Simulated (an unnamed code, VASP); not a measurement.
# ZnGeP2: VASP beside the unnamed code, part 2 of 2

Aim: how closely do two programs agree when they are given the same cell, functional and k mesh? The cell is taken from a series of runs on this material, whose earlier steps may have relaxed, scaled, displaced or heated it; both programs get it as it stands.

VASP 6.6.1 and the unnamed code.

So far: Starting point; the unnamed code: dielectric response, LDA.

### 3. VASP: dielectric response, LDA

Level of this step: LDA; plane waves and PAW (Zn, Ge_d, P) (VASP).

The same cell, functional (in two slightly different forms) and mesh now go to VASP, with its own data sets.

Lines of VASP's logs that name or quote its potential files are left out.

Contents of INCAR:

```
SYSTEM = ZnGeP2
PREC = Accurate
ENCUT = 410
EDIFF = 1E-08
NELM = 120
ISMEAR = 0
SIGMA = 0.01
LREAL = .FALSE.
ALGO = Normal
GGA = CA
NBANDS = 44
LORBIT = 11
LWAVE = .FALSE.
LCHARG = .FALSE.
ISIF = 2
LEPSILON = .TRUE.
LASPH = .TRUE.
GGA_COMPAT = .FALSE.
EFERMI = MIDGAP
KPAR = 2
```

Contents of POSCAR:

```
ZnGeP2
1.0
   -2.7300000000      2.7300000000      5.3800000000
    2.7300000000     -2.7300000000      5.3800000000
    2.7300000000      2.7300000000     -5.3800000000
Zn Ge P
2 2 4
Direct
    0.0000000000      0.0000000000      0.0000000000
    0.7500000000      0.2500000000      0.5000000000
    0.5000000000      0.5000000000      0.0000000000
    0.2500000000      0.7500000000      0.5000000000
    0.3750000000      0.3890000000      0.5140000000
    0.6110000000      0.1250000000      0.9860000000
    0.8750000000      0.8610000000      0.4860000000
    0.1390000000      0.6250000000      0.0140000000
```

Contents of KPOINTS:

```
Automatic mesh
0
Gamma
6 6 6
0 0 0
```

The projector-augmented-wave data sets are Zn, Ge_d and P (LDA family, release 64).

Started as:

```bash
$ mpirun -np 2 vasp_std
```

Numbers of over 12 decimals in the logs are rounded to 6 here.

What it wrote:

```text
[banner, memory and clock lines left out]
running    2 mpi-ranks, on    1 nodes
 distrk:  each k-point on    1 cores,    2 groups
 distr:  one band on    1 cores,    1 groups

 POSCAR found type information on POSCAR ZnGeP
 POSCAR found :  3 types and       8 ions
 LDA part: xc-table for (Slater(with rela. corr.)+CA(PZ))
 , standard interpolation
 POSCAR, INCAR and KPOINTS ok, starting setup
 FFT: planning ... GRIDC
 FFT: planning ... GRID_SOFT
 FFT: planning ... GRID
 WAVECAR not read
 entering main loop
       N       E                     dE             d eps       ncg     rms          rms(c)
DAV:   1     0.624878067142E+03    0.62488E+03   -0.29286E+04  3148   0.260E+03
DAV:   2     0.696921633134E+02   -0.55519E+03   -0.53791E+03  2648   0.720E+02
DAV:   3    -0.346998252070E+02   -0.10439E+03   -0.10290E+03  2920   0.190E+02
DAV:   4    -0.409961282353E+02   -0.62963E+01   -0.62724E+01  3248   0.530E+01
DAV:   5    -0.411416124183E+02   -0.14548E+00   -0.14535E+00  3160   0.850E+00    0.105E+01
DAV:   6    -0.399085842857E+02    0.12330E+01   -0.31925E+00  3620   0.337E+01    0.710E+00
DAV:   7    -0.398167515301E+02    0.91833E-01   -0.22435E+00  3084   0.783E+00    0.303E+00
DAV:   8    -0.397918162012E+02    0.24935E-01   -0.78697E-02  3224   0.189E+00    0.125E+00
DAV:   9    -0.397866008383E+02    0.52154E-02   -0.23177E-02  3544   0.946E-01    0.197E-01
DAV:  10    -0.397865599972E+02    0.40841E-04   -0.18869E-03  3152   0.453E-01    0.977E-02
DAV:  11    -0.397865876472E+02   -0.27650E-04   -0.29186E-04  3252   0.154E-01    0.506E-02
DAV:  12    -0.397865910279E+02   -0.33807E-05   -0.57458E-05  3112   0.115E-01    0.108E-02
DAV:  13    -0.397865912824E+02   -0.25451E-06   -0.74347E-06  3492   0.268E-02    0.392E-03
DAV:  14    -0.397865912681E+02    0.14366E-07   -0.14766E-06  3952   0.784E-03    0.154E-03
DAV:  15    -0.397865912449E+02    0.23210E-07   -0.40566E-07  3284   0.660E-03    0.558E-04
DAV:  16    -0.397865912428E+02    0.20809E-08   -0.36871E-08  2424   0.215E-03
   1 F= -.39786591E+02 E0= -.39786591E+02  d E =0.000000E+00
 Linear response reoptimize wavefunctions to high precision
DAV:   1    -0.397865912435E+02   -0.72760E-09   -0.59659E-09  1684   0.492E-04
DAV:   2    -0.397865912437E+02   -0.23283E-09   -0.15964E-09  1600   0.291E-04
DAV:   3    -0.397865912438E+02   -0.92768E-10   -0.37021E-10  1596   0.119E-04
 Linear response G [H, r] |phi>, progress :
  Direction:   1
       N       E                     dE             d eps       ncg     rms
RMM:   1    -0.108755691118E+03   -0.10876E+03    0.51691E+03  2907   0.958E+02
RMM:   2    -0.178582143202E+03   -0.69826E+02   -0.17374E+02  5786   0.547E+01
RMM:   3    -0.180696972099E+03   -0.21148E+01   -0.14920E+01  6150   0.127E+01
RMM:   4    -0.180736539098E+03   -0.39567E-01   -0.47916E-01  6151   0.269E+00
RMM:   5    -0.180741627768E+03   -0.50887E-02   -0.54309E-02  6155   0.713E-01
RMM:   6    -0.180742390962E+03   -0.76319E-03   -0.81410E-03  6178   0.208E-01
RMM:   7    -0.180742508792E+03   -0.11783E-03   -0.54006E-04  6319   0.688E-02
RMM:   8    -0.180742575325E+03   -0.66533E-04    0.44182E-04  6390   0.293E-02
RMM:   9    -0.180742584312E+03   -0.89878E-05   -0.90558E-04  6277   0.191E-02
RMM:  10    -0.180742590671E+03   -0.63585E-05    0.70864E-04  6173   0.163E-02
RMM:  11    -0.180742590119E+03    0.55146E-06   -0.72333E-04  6006   0.155E-02
RMM:  12    -0.180742586733E+03    0.33866E-05    0.39942E-05  5952   0.154E-02
RMM:  13    -0.180742593959E+03   -0.72262E-05   -0.73884E-04  5903   0.154E-02
 Linear response G [H, r] |phi>, progress :
  Direction:   2
       N       E                     dE             d eps       ncg     rms
RMM:   1    -0.108950591258E+03   -0.10895E+03    0.51803E+03  2903   0.957E+02
RMM:   2    -0.176113063229E+03   -0.67162E+02   -0.18140E+02  5777   0.547E+01
RMM:   3    -0.178535074406E+03   -0.24220E+01   -0.18029E+01  6142   0.129E+01
RMM:   4    -0.178527291137E+03    0.77833E-02   -0.36226E-01  6158   0.273E+00
RMM:   5    -0.178545447393E+03   -0.18156E-01   -0.39074E-02  6135   0.736E-01
RMM:   6    -0.178547891352E+03   -0.24440E-02   -0.56123E-03  6177   0.218E-01
RMM:   7    -0.178548132244E+03   -0.24089E-03    0.43921E-03  6252   0.706E-02
RMM:   8    -0.178548856705E+03   -0.72446E-03   -0.87445E-04  6404   0.304E-02
RMM:   9    -0.178548805035E+03    0.51671E-04    0.14459E-04  6327   0.191E-02
RMM:  10    -0.178548795400E+03    0.96350E-05   -0.52859E-04  6206   0.159E-02
RMM:  11    -0.178548823154E+03   -0.27755E-04   -0.44939E-04  6081   0.149E-02
RMM:  12    -0.178548838496E+03   -0.15342E-04   -0.11300E-03  6025   0.147E-02
RMM:  13    -0.178548846524E+03   -0.80273E-05   -0.87021E-04  5937   0.146E-02
 Linear response G [H, r] |phi>, progress :
  Direction:   3
       N       E                     dE             d eps       ncg     rms
RMM:   1    -0.108258519603E+03   -0.10826E+03    0.51120E+03  2907   0.951E+02
[...]
RMM:  11    -0.179795289585E+03    0.40034E-03   -0.47478E-04  6148   0.156E-02
RMM:  12    -0.179795204698E+03    0.84887E-04   -0.48675E-04  6052   0.152E-02
RMM:  13    -0.179795212735E+03   -0.80371E-05   -0.44708E-04  6007   0.151E-02
RMM:  14    -0.179795160728E+03    0.52007E-04   -0.31494E-04  5969   0.150E-02
 Linear response to external field (no local field effect), progress :
  Direction:   1
[...]
Linear response to external field (no local field effect), progress :
  Direction:   3
       N       E                     dE             d eps       ncg     rms          rms(c)
RMM:   1    -0.732634218478E+00   -0.73263E+00    0.22422E+01  2972   0.306E+01
RMM:   2    -0.549788961427E+01   -0.47653E+01   -0.14280E+00  5820   0.388E+00
RMM:   3    -0.558229954857E+01   -0.84410E-01   -0.18951E-01  5584   0.934E-01
RMM:   4    -0.558551322417E+01   -0.32137E-02   -0.15633E-02  5698   0.268E-01
RMM:   5    -0.558578874598E+01   -0.27552E-03   -0.25376E-03  5769   0.816E-02
RMM:   6    -0.558584682311E+01   -0.58077E-04   -0.37872E-04  5699   0.259E-02
RMM:   7    -0.558585665363E+01   -0.98305E-05   -0.59077E-05  5795   0.916E-03
RMM:   8    -0.558585772266E+01   -0.10690E-05   -0.94787E-06  5701   0.338E-03
RMM:   9    -0.558585806650E+01   -0.34383E-06    0.47876E-06  5471   0.156E-03
RMM:  10    -0.558585809974E+01   -0.33243E-07   -0.75726E-06  4921   0.910E-04
RMM:  11    -0.558585812182E+01   -0.22085E-07   -0.13234E-05  4644   0.729E-04
RMM:  12    -0.558585813374E+01   -0.11912E-07   -0.15744E-05  4474   0.656E-04
RMM:  13    -0.558585810830E+01    0.25436E-07   -0.19146E-05  4386   0.631E-04
RMM:  14    -0.558585812543E+01   -0.17126E-07   -0.15655E-05  4305   0.621E-04
RMM:  15    -0.558585809665E+01    0.28779E-07   -0.16627E-05  4257   0.616E-04
 change of polarisation eV/A/(eV/A) component  3 :    -0.920    -0.524    11.172
 dielectric tensor                  component  3 :    -1.037    -0.591    13.604
 Linear response to external field, progress :
  Direction:   1
       N       E                     dE             d eps       ncg     rms          rms(c)
RMM:   1    -0.723622371341E+00   -0.72362E+00    0.21880E+01  6682   0.304E+01
RMM:   2    -0.527653957818E+01   -0.45529E+01   -0.13241E+00 13287   0.393E+00    0.318E+00
RMM:   3    -0.511479563732E+01    0.16174E+00   -0.36177E-01 12789   0.201E+00    0.171E+00
RMM:   4    -0.518471106212E+01   -0.69915E-01   -0.26182E-01 13581   0.158E+00    0.437E-01
RMM:   5    -0.521814889237E+01   -0.33438E-01   -0.21164E-02 13097   0.455E-01    0.167E-01
RMM:   6    -0.523470667338E+01   -0.16558E-01   -0.21011E-03 13139   0.146E-01    0.521E-02
RMM:   7    -0.523847333086E+01   -0.37667E-02   -0.31732E-04 13085   0.575E-02    0.170E-02
RMM:   8    -0.523935977039E+01   -0.88644E-03   -0.67625E-05 12874   0.227E-02    0.651E-03
RMM:   9    -0.523935597031E+01    0.38001E-05    0.27525E-05 12567   0.824E-03    0.114E-03
RMM:  10    -0.523942274598E+01   -0.66776E-04   -0.33208E-06 13026   0.370E-03    0.107E-03
RMM:  11    -0.523942070029E+01    0.20457E-05    0.69365E-06 13208   0.174E-03    0.291E-04
RMM:  12    -0.523941792919E+01    0.27711E-05    0.10911E-05 13746   0.107E-03    0.662E-05
RMM:  13    -0.523941823642E+01   -0.30723E-06    0.11140E-05 11960   0.748E-04    0.350E-05
RMM:  14    -0.523941849593E+01   -0.25951E-06    0.64588E-06 10124   0.649E-04    0.195E-05
RMM:  15    -0.523941844680E+01    0.49133E-07    0.72758E-06  9198   0.623E-04    0.840E-06
 change of polarisation eV/A/(eV/A) component  1 :    10.004     0.024    -0.522
 dielectric tensor                  component  1 :    12.287     0.027    -0.589
 Linear response to external field, progress :
  Direction:   2
       N       E                     dE             d eps       ncg     rms          rms(c)
RMM:   1    -0.723618139293E+00   -0.72362E+00    0.21880E+01  6682   0.304E+01
RMM:   2    -0.527652896847E+01   -0.45529E+01   -0.13198E+00 13284   0.393E+00    0.318E+00
RMM:   3    -0.511481393258E+01    0.16172E+00   -0.36320E-01 12789   0.201E+00    0.171E+00
RMM:   4    -0.518498250879E+01   -0.70169E-01   -0.26484E-01 13577   0.158E+00    0.436E-01
RMM:   5    -0.521807970556E+01   -0.33097E-01   -0.21038E-02 13098   0.455E-01    0.167E-01
RMM:   6    -0.523465403247E+01   -0.16574E-01   -0.22484E-03 13117   0.146E-01    0.520E-02
RMM:   7    -0.523844292412E+01   -0.37889E-02   -0.51305E-04 13090   0.578E-02    0.170E-02
RMM:   8    -0.523930143416E+01   -0.85851E-03   -0.58247E-05 12883   0.230E-02    0.655E-03
RMM:   9    -0.523930573269E+01   -0.42985E-05   -0.59840E-05 12546   0.841E-03    0.116E-03
RMM:  10    -0.523936599529E+01   -0.60263E-04   -0.67938E-05 13065   0.378E-03    0.113E-03
RMM:  11    -0.523936295086E+01    0.30444E-05   -0.18161E-05 13201   0.177E-03    0.300E-04
RMM:  12    -0.523936025863E+01    0.26922E-05   -0.31147E-05 13778   0.108E-03    0.629E-05
RMM:  13    -0.523936017141E+01    0.87217E-07   -0.11152E-05 12028   0.747E-04    0.337E-05
RMM:  14    -0.523936071519E+01   -0.54378E-06   -0.13859E-05 10110   0.652E-04    0.175E-05
RMM:  15    -0.523936067410E+01    0.41091E-07   -0.12731E-05  9222   0.630E-04    0.750E-06
 change of polarisation eV/A/(eV/A) component  2 :    -0.911    10.004    -0.006
 dielectric tensor                  component  2 :    -1.027    12.287    -0.007
 Linear response to external field, progress :
  Direction:   3
       N       E                     dE             d eps       ncg     rms          rms(c)
RMM:   1    -0.732633976943E+00   -0.73263E+00    0.22422E+01  4559   0.306E+01
RMM:   2    -0.549784907325E+01   -0.47652E+01   -0.14275E+00  8949   0.388E+00    0.321E+00
RMM:   3    -0.536515678375E+01    0.13269E+00   -0.30384E-01  8574   0.192E+00    0.177E+00
RMM:   4    -0.546227251105E+01   -0.97116E-01   -0.26877E-01  9131   0.174E+00    0.346E-01
RMM:   5    -0.548284871107E+01   -0.20576E-01   -0.16253E-02  8763   0.498E-01    0.924E-02
RMM:   6    -0.549776044597E+01   -0.14912E-01   -0.16779E-03  8949   0.162E-01    0.356E-02
RMM:   7    -0.549776985833E+01   -0.94124E-05   -0.18934E-04  8848   0.499E-02    0.756E-03
RMM:   8    -0.549871496671E+01   -0.94511E-03    0.98609E-06  8784   0.172E-02    0.366E-03
RMM:   9    -0.549854071217E+01    0.17425E-03   -0.50830E-06  8882   0.646E-03    0.103E-03
RMM:  10    -0.549859613033E+01   -0.55418E-04   -0.16973E-05  8659   0.237E-03    0.466E-04
RMM:  11    -0.549861268196E+01   -0.16552E-04   -0.10758E-05  9087   0.122E-03    0.134E-04
RMM:  12    -0.549860687066E+01    0.58113E-05   -0.87315E-06  8602   0.766E-04    0.376E-05
RMM:  13    -0.549860598295E+01    0.88771E-06   -0.12224E-05  7268   0.606E-04    0.224E-05
RMM:  14    -0.549860597302E+01    0.99351E-08   -0.98468E-06  6148   0.555E-04    0.773E-06
 change of polarisation eV/A/(eV/A) component  3 :    -0.729    -0.010    10.484
 dielectric tensor                  component  3 :    -0.823    -0.011    12.828
 Born effective charges drift removed
```

Parts of OUTCAR (step 3):

```text
ion  position               nearest neighbor table
   1  0.000  0.000  0.000-   7 2.40   6 2.40   8 2.40   5 2.40
   2  0.750  0.250  0.500-   6 2.40   5 2.40   7 2.40   8 2.40
   3  0.500  0.500  0.000-   5 2.31   6 2.31   7 2.31   8 2.31
   4  0.250  0.750  0.500-   5 2.31   6 2.31   7 2.31   8 2.31
   5  0.375  0.389  0.514-   3 2.31   4 2.31   2 2.40   1 2.40
   6  0.611  0.125  0.986-   3 2.31   4 2.31   2 2.40   1 2.40
   7  0.875  0.861  0.486-   3 2.31   4 2.31   1 2.40   2 2.40
   8  0.139  0.625  0.014-   3 2.31   4 2.31   1 2.40   2 2.40

  LATTYP: Found a body centered tetragonal cell.
 ALAT       =     5.4600000000
 C/A-ratio  =     1.9706959707

 Subroutine GETGRP returns: Found  8 space group operations
 (whereof  4 operations were pure point group operations)

The static configuration has the point symmetry S_4 .
 The point group associated with its full space group is D_2d.

 Found     30 irreducible k-points:

   k-points           NKPTS =     30   k-points in BZ     NKDIM =     30   number of bands    NBANDS=     44

   dimension x,y,z NGX =    48 NGY =   48 NGZ =   48
   dimension x,y,z NGXF=    96 NGYF=   96 NGZF=   96

   ENCUT  =  410.0 eV  30.13 Ry    5.49 a.u.  10.93 10.93 10.93*2*pi/ulx,y,z

   NELECT =      72.0000    total number of electrons

 k-points in reciprocal lattice and weights: Automatic mesh
   0.00000000  0.00000000  0.00000000       0.005
   0.16666667  0.00000000 -0.00000000       0.037
   0.33333333  0.00000000 -0.00000000       0.037
   0.50000000  0.00000000  0.00000000       0.019
   0.16666667  0.16666667 -0.00000000       0.037
   0.33333333  0.16666667 -0.00000000       0.074
   0.50000000  0.16666667  0.00000000       0.074
  -0.33333333  0.16666667 -0.00000000       0.074
  -0.16666667  0.16666667  0.00000000       0.019
[...]
-0.33333333 -0.33333333  0.33333333       0.009
   0.50000000  0.50000000  0.50000000       0.005

 average (electrostatic) potential at core
       1 -36.0101       2 -36.0101       3 -76.1584       4 -76.1584       5 -85.2714
       6 -85.2714       7 -85.2714       8 -85.2714

  Total       -2.9565823     -2.9565823     -3.2960183      0.0000000     -0.0000000      0.0000000
  in kB      -29.5347295    -29.5347295    -32.9255192      0.0000000     -0.0000000      0.0000000
  external PRESSURE =     -30.6649927 kB  Pullay stress =       0.0000000 kB

  energy-cutoff  :      410.00
  volume of cell :      160.39
      direct lattice vectors                 reciprocal lattice vectors
    -2.730000000  2.730000000  5.380000000     0.000000000  0.183150183  0.092936803
     2.730000000 -2.730000000  5.380000000     0.183150183  0.000000000  0.092936803
     2.730000000  2.730000000 -5.380000000     0.183150183  0.183150183  0.000000000

 POSITION                                       TOTAL-FORCE (eV/Angst)
 -----------------------------------------------------------------------------------
      0.00000      0.00000      0.00000         0.000000     -0.000000     -0.000000
      0.00000      2.73000      2.69000        -0.000000     -0.000000     -0.000000
      0.00000      0.00000      5.38000        -0.000000      0.000000      0.000000
      2.73000      0.00000      2.69000         0.000000     -0.000000      0.000000
      1.44144      1.36500      1.34500        -0.733064     -0.000000      0.000000
      1.36500      4.01856     -1.34500         0.000000      0.733064     -0.000000
      1.28856      1.36500      6.72500         0.733064      0.000000     -0.000000
      1.36500     -1.28856      4.03500        -0.000000     -0.733064      0.000000
 -----------------------------------------------------------------------------------
    total drift:                                0.000008      0.000008      0.000007

 MACROSCOPIC STATIC DIELECTRIC TENSOR (including local field effects in DFT)
 ------------------------------------------------------
          12.286721    -0.000000    -0.000000
           0.000000    12.286721     0.000000
           0.000000     0.000000    12.828317
 ------------------------------------------------------

 PIEZOELECTRIC TENSOR (including local field effects)  for field in x, y, z        (C/m^2)
          XX          YY          ZZ          XY          YZ          ZX
  --------------------------------------------------------------------------------
  x     0.00000    -0.00000     0.00000     0.00000    -0.58991     0.00000
  y     0.00000     0.00000     0.00000     0.00000     0.00000    -0.58991
  z     0.00000     0.00000     0.00000    -0.65145     0.00000     0.00000

 BORN EFFECTIVE CHARGES (including local field effects) (in |e|, cummulative output)
 ---------------------------------------------------------------------------------
 ion    1
    1     1.78085     0.05860     0.00000
    2    -0.05860     1.78085     0.00000
    3     0.00000    -0.00000     1.56518
 ion    2
    1     1.78085    -0.05860    -0.00000
    2     0.05860     1.78085     0.00000
    3     0.00000    -0.00000     1.56518
 ion    3
    1     2.01948    -0.19625    -0.00000
    2     0.19625     2.01948     0.00000
    3     0.00000    -0.00000     2.24429
 ion    4
    1     2.01948     0.19625     0.00000
    2    -0.19625     2.01948    -0.00000
    3     0.00000    -0.00000     2.24429
 ion    5
    1    -1.81728     0.00000     0.00000
    2     0.00000    -1.98305     0.09930
    3     0.00000    -0.02233    -1.90474
 ion    6
    1    -1.98305     0.00000    -0.09930
    2     0.00000    -1.81728    -0.00000
    3     0.02233     0.00000    -1.90474
 ion    7
    1    -1.81728     0.00000     0.00000
    2     0.00000    -1.98305    -0.09930
    3     0.00000     0.02233    -1.90474
 ion    8
    1    -1.98305     0.00000     0.09930
    2     0.00000    -1.81728     0.00000
    3    -0.02233     0.00000    -1.90474
```

The dielectric response converges more slowly with the mesh than energies do, so tensor and charges may still move on a finer one.

### 4. Differences

Known differences besides the potentials themselves: the two LDA forms differ slightly; fixed occupations in the unnamed code, narrow Gaussian smearing in VASP; VASP's response is taken on the typed mesh, the unnamed code refines its own for the field response alone; the cutoff is 420 eV in the unnamed code and 410 eV in VASP; VASP's log shows a relativistic correction to its local exchange, the unnamed code's none. Total energies have different zeros and are not compared.

The two programs side by side:

```csv
quantity,unnamed code,VASP,difference
ε∞ xx,12.18,12.29,-0.86 %
ε∞ yy,12.18,12.29,-0.86 %
ε∞ zz,12.62,12.83,-1.60 %
```

### 5. Summary of results

```
difference in ε∞ zz (dielectric response, LDA) : -1.6 %
```

What this shows: The difference in ε∞ zz is -1.6 % (dielectric response, LDA), within the 5 % picked in this series as the mark of a large difference. Such differences can come from data sets, numerical settings and the points named under the comparisons, not from the functional's error against experiment.

[Lines on the potential files, build, host, timing and source positions are cut from VASP's logs without a mark.]

[Logs are printed without paths, hosts, clocks, repeated set-up lines and the standing remarks that a program may print on its own settings, such as how far it seeks lower states.]

[Hosts, paths, dates, database ids (printed as entryN), source tags and the programs' standing remarks are cut or masked in the printed files.]

[VASP runs that did not converge can be left out without a line of their own.]
